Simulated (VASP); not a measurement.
# MoOs (P-6m2) in VASP: single point with PBEsol

Aim: the single point of MoOs with PBEsol.

Everything below comes from runs of VASP 6.6.1. Logs are shortened: lines on timing, memory, paths and dates and some standing lists are left out, and cuts for length are marked.

## (1) The cell of the first run

It takes space group P-6m2 (No. 187, hexagonal). Conventional cell: a = 2.732 Å, b = 2.732 Å, c = 4.427 Å, α = 90.00°, β = 90.00°, γ = 120.00°. Mo (site symmetry -6m2) has 6 Os at 2.72 Å and 6 Mo at 2.73 Å as nearest neighbours. Around Os (site symmetry -6m2) lie 6 Mo at 2.72 Å and 6 Os at 2.73 Å.

The cell comes from a database or a generator and needn't be the stable form of this composition.

## (2) Single point, PBEsol (functional PBEsol, strained and moved within the space group)

INCAR

```
ALGO = Normal
EDIFF = 1E-6
ENCUT = 520
GGA = PS
ISIF = 2
ISMEAR = 0
LASPH = T
LCHARG = F
LREAL = F
LWAVE = F
NBANDS = 18
NELM = 100
PREC = Accurate
SIGMA = 0.1
```

KPOINTS

```
k-points
0
Gamma
  18 18 10
```

POSCAR

```
MoOs
1.0
    2.7323795221      0.0000000000      0.0000000000
   -1.3661897611      2.3663100789      0.0000000000
    0.0000000000      0.0000000000      4.4270547738
Mo Os
1 1
Direct
    0.6666666700      0.3333333300      0.5000000000
    0.3333333300      0.6666666700      0.0000000000
```

Potentials or basis: VASP PAW PBE potentials, release 64 (Mo_sv, Os).

Run with:

```sh
$ cat potpaw_PBE.64/Mo_sv/POTCAR potpaw_PBE.64/Os/POTCAR > POTCAR
$ mpirun -np 1 vasp_std > vasp.out
```

OUTCAR:

```text
EDIFF = 1E-6
   ENCUT = 520
   GGA = PS
   ISIF = 2
   ISMEAR = 0
   LASPH = T
   LREAL = F
   NELM = 100
   PREC = Accurate

 ion  position               nearest neighbor table
   1  0.667  0.333  0.500-   2 2.72   2 2.72   2 2.72   2 2.72   2 2.72   2 2.72
   2  0.333  0.667  0.000-   1 2.72   1 2.72   1 2.72   1 2.72   1 2.72   1 2.72

  LATTYP: Found a hexagonal cell.
 ALAT       =     2.7323795221
 C/A-ratio  =     1.6202195698

  Lattice vectors:

 A1 = (   2.7323795221,   0.0000000000,   0.0000000000)
 A2 = (  -1.3661897611,   2.3663100789,   0.0000000000)
 A3 = (   0.0000000000,   0.0000000000,   4.4270547738)

Analysis of symmetry for initial positions (statically):
=====================================================================
 Subroutine PRICEL returns:
 Original cell was already a primitive cell.

 Routine SETGRP: Setting up the symmetry group for a
 hexagonal supercell.

 Subroutine GETGRP returns: Found 12 space group operations
 (whereof 12 operations were pure point group operations)
 out of a pool of 24 trial point group operations.

The static configuration has the point symmetry D_3h.

Analysis of symmetry for dynamics (positions and initial velocities):
=====================================================================
 Subroutine PRICEL returns:
 Original cell was already a primitive cell.

 Routine SETGRP: Setting up the symmetry group for a
 hexagonal supercell.

 Subroutine GETGRP returns: Found 12 space group operations
 (whereof 12 operations were pure point group operations)
 out of a pool of 24 trial point group operations.

The dynamic configuration has the point symmetry D_3h.

 Subroutine INISYM returns: Found 12 space group operations
 (whereof 12 operations are pure point group operations),
 and found     1 'primitive' translations

----------------------------------------------------------------------------------------

                                     Primitive cell

  volume of cell :      28.6238

  direct lattice vectors                    reciprocal lattice vectors
     2.732379522  0.000000000  0.000000000     0.365981370  0.211299442  0.000000000
    -1.366189761  2.366310079  0.000000000     0.000000000  0.422598885  0.000000000
     0.000000000  0.000000000  4.427054774     0.000000000  0.000000000  0.225883810
[... 74 lines left out ...]
 SYSTEM =  unknown system
   PREC   = accura    normal or accurate (medium, high low for compatibility)
   ISTART =      0    job   : 0-new  1-cont  2-samecut
   ICHARG =      2    charge: 1-file 2-atom 10-const
   ISPIN  =      1    spin polarized calculation?
   LNONCOLLINEAR =      F non collinear calculations
   LSORBIT =      F    spin-orbit coupling
   LASPH  =      T    aspherical Exc in radial PAW
   ENCUT  =  520.0 eV  38.22 Ry    6.18 a.u.   5.08  5.08  8.23*2*pi/ulx,y,z
   NELM   =    100;   NELMIN=  2; NELMDL= -5     # of ELM steps
   EDIFF  = 0.1E-05   stopping-criterion for ELM
   LREAL  =      F    real-space projection
   EDIFFG = 0.1E-04   stopping-criterion for IOM
   NSW    =      0    number of steps for IOM
   IBRION =     -1    ionic relax: 0-MD 1-quasi-New 2-CG
   NFREE  =      0    steps in history (QN), initial steepest desc. (CG)
   ISIF   =      2    stress and relaxation
   ISYM   =      2    0-nonsym 1-usesym 2-fastsym
   POTIM  = 0.5000    time-step for ionic-motion
   TEBEG  =    0.0;   TEEND  =   0.0 temperature during run
   PSTRESS=    0.0 pullay stress
   NELECT =      22.0000    total number of electrons
   NUPDOWN=      -1.0000    fix difference up-down
   EMIN   =  10.00;   EMAX   =-10.00  energy-range for DOS
   EFERMI =   0.00;   METHOD = LEGACY
   ISMEAR =     0;   SIGMA  =   0.10  broadening in eV -4-tet -1-fermi 0-gaus
   EFERMI_NEDOS =   21; number of points for ismear=-14 and -15
   IALGO  =     38    algorithm
   IMIX   =      4    mixing-type and parameters
     AMIX     =   0.40;   BMIX     =  1.00
     AMIX_MAG =   1.60;   BMIX_MAG =  1.00
  volume/ion in A,a.u.               =      14.31        96.58
  Fermi-wavevector in a.u.,A,eV,Ry     =   1.499592  2.833819 30.596469  2.248777
  Thomas-Fermi vector in A             =   2.611202
   LORBIT       =      0    0 simple, 1 ext, 2 COOP (PROOUT), +10 PAW based schemes
   GGA     = PS    functional components
   LHFCALC =     F    Hartree Fock is set to
   AEXX    =    0.0000 exact exchange contribution
   IVDW    =     0    specifies the selected vdW correction
   LEPSILON=     F    determine dielectric tensor
   LRPA    =     F    only Hartree local field effects (RPA)
 non-spin polarized calculation
 Gauss-broadening in eV      SIGMA  =   0.10
  energy-cutoff  :      520.00
  volume of cell :       28.62
 maximum number of plane-waves:       785
   NGX = 11   NGY = 11   NGZ = 17

 number of electron      21.9999997 magnetization

 Free energy of the ion-electron system (eV)
  ---------------------------------------------------
  ext. energy  EPLUGINS =         0.00000000
  ---------------------------------------------------
  free energy    TOTEN  =       -23.87250761 eV

  energy without entropy =      -23.86506517  energy(sigma->0) =      -23.86878639

 E-fermi :  10.9846     XC(G=0): -14.0181

 val. band max:       10.9838786537   @ k =   0.3333   0.3333   0.2000
 cond. band min:      10.9905687047   @ k =   0.2222   0.2222   0.5000
 fundamental gap:      0.0066900510
 Fermi energy:        10.9846023889

 k-point     1 :       0.0000    0.0000    0.0000
  band No.  band energies     occupation
      1     -49.6029      2.00000
      2     -23.8114      2.00000
      3     -22.9525      2.00000
      4     -22.9525      2.00000
      5       1.8472      2.00000
      6       5.0211      2.00000
[... 481 lines left out ...]
      5       5.1269      2.00000
      6       5.8394      2.00000
[... 10 lines left out ...]
     17      21.7701      0.00000
     18      23.1407      0.00000

 [... further k-points ...]
[... 5 lines left out ...]
  --------------------------------------------------------------------------------------
  -------------------------------------------------------------------------------------
  Total        1.3558559      1.3558559      1.0637315     -0.0000000      0.0000000     -0.0000000
  in kB       75.8920975     75.8920975     59.5408515     -0.0000000      0.0000000     -0.0000000
  external PRESSURE =      70.4416822 kB  Pullay stress =       0.0000000 kB

 VOLUME and BASIS-vectors are now :
 -----------------------------------------------------------------------------
  energy-cutoff  :      520.00
  volume of cell :       28.62
      direct lattice vectors                 reciprocal lattice vectors
     2.732379522  0.000000000  0.000000000     0.365981370  0.211299442  0.000000000
    -1.366189761  2.366310079  0.000000000     0.000000000  0.422598885  0.000000000
     0.000000000  0.000000000  4.427054774     0.000000000  0.000000000  0.225883810

 POSITION                                       TOTAL-FORCE (eV/Angst)
 -----------------------------------------------------------------------------------
      1.36619      0.78877      2.21353         0.000000      0.000000      0.000000
     -0.00000      1.57754      0.00000        -0.000000      0.000000      0.000000
 -----------------------------------------------------------------------------------
    total drift:                               -0.000022      0.000013      0.000000

  FREE ENERGIE OF THE ION-ELECTRON SYSTEM (eV)
  ---------------------------------------------------
  free  energy   TOTEN  =       -23.8725076081 eV

  energy  without entropy=      -23.8650651748  energy(sigma->0) =      -23.86878639
```

stdout:

```text
POSCAR found type information on POSCAR MoOs
 POSCAR found :  2 types and       2 ions
 scaLAPACK will be used
 -----------------------------------------------------------------------------
|                                                                             |
|                                                                             |
|     You enforced a specific xc type in the INCAR file but a different       |
|     I HOPE YOU KNOW WHAT YOU ARE DOING!                                     |
|                                                                             |
 -----------------------------------------------------------------------------

 LDA part: xc-table for (Slater+PW92), standard interpolation
 POSCAR, INCAR and KPOINTS ok, starting setup
 FFT: planning ... GRIDC
 FFT: planning ... GRID_SOFT
 FFT: planning ... GRID
 WAVECAR not read
 entering main loop
```

Wall time 66 s (1 thread of Intel Xeon Platinum 8488C (Sapphire Rapids), shared host); peak memory 0.23 GiB.

What came out:

```
Free energy            : -23.8725 eV
Pressure               : 7.0 GPa
Band gap on the k mesh : none (metal or under the smearing width)
```

Levels at points of the mesh, in eV from the Fermi level:
```tsv
k point	band 9	band 10	band 11	band 12	band 13	band 14
(0.00, 0.00, 0.00)	-1.64	-0.37	-0.37	-0.15	-0.15	1.14
(0.50, 0.00, 0.00)	-1.35	-1.30	-0.61	2.88	4.08	4.83
(0.00, 0.00, 0.50)	-2.41	-1.84	-1.35	-1.35	1.83	1.83
(0.50, 0.00, 0.50)	-0.44	0.69	0.98	1.87	2.98	4.17
```

Caveat: the PAW data sets were made with another functional, which shifts forces and pressure a little.
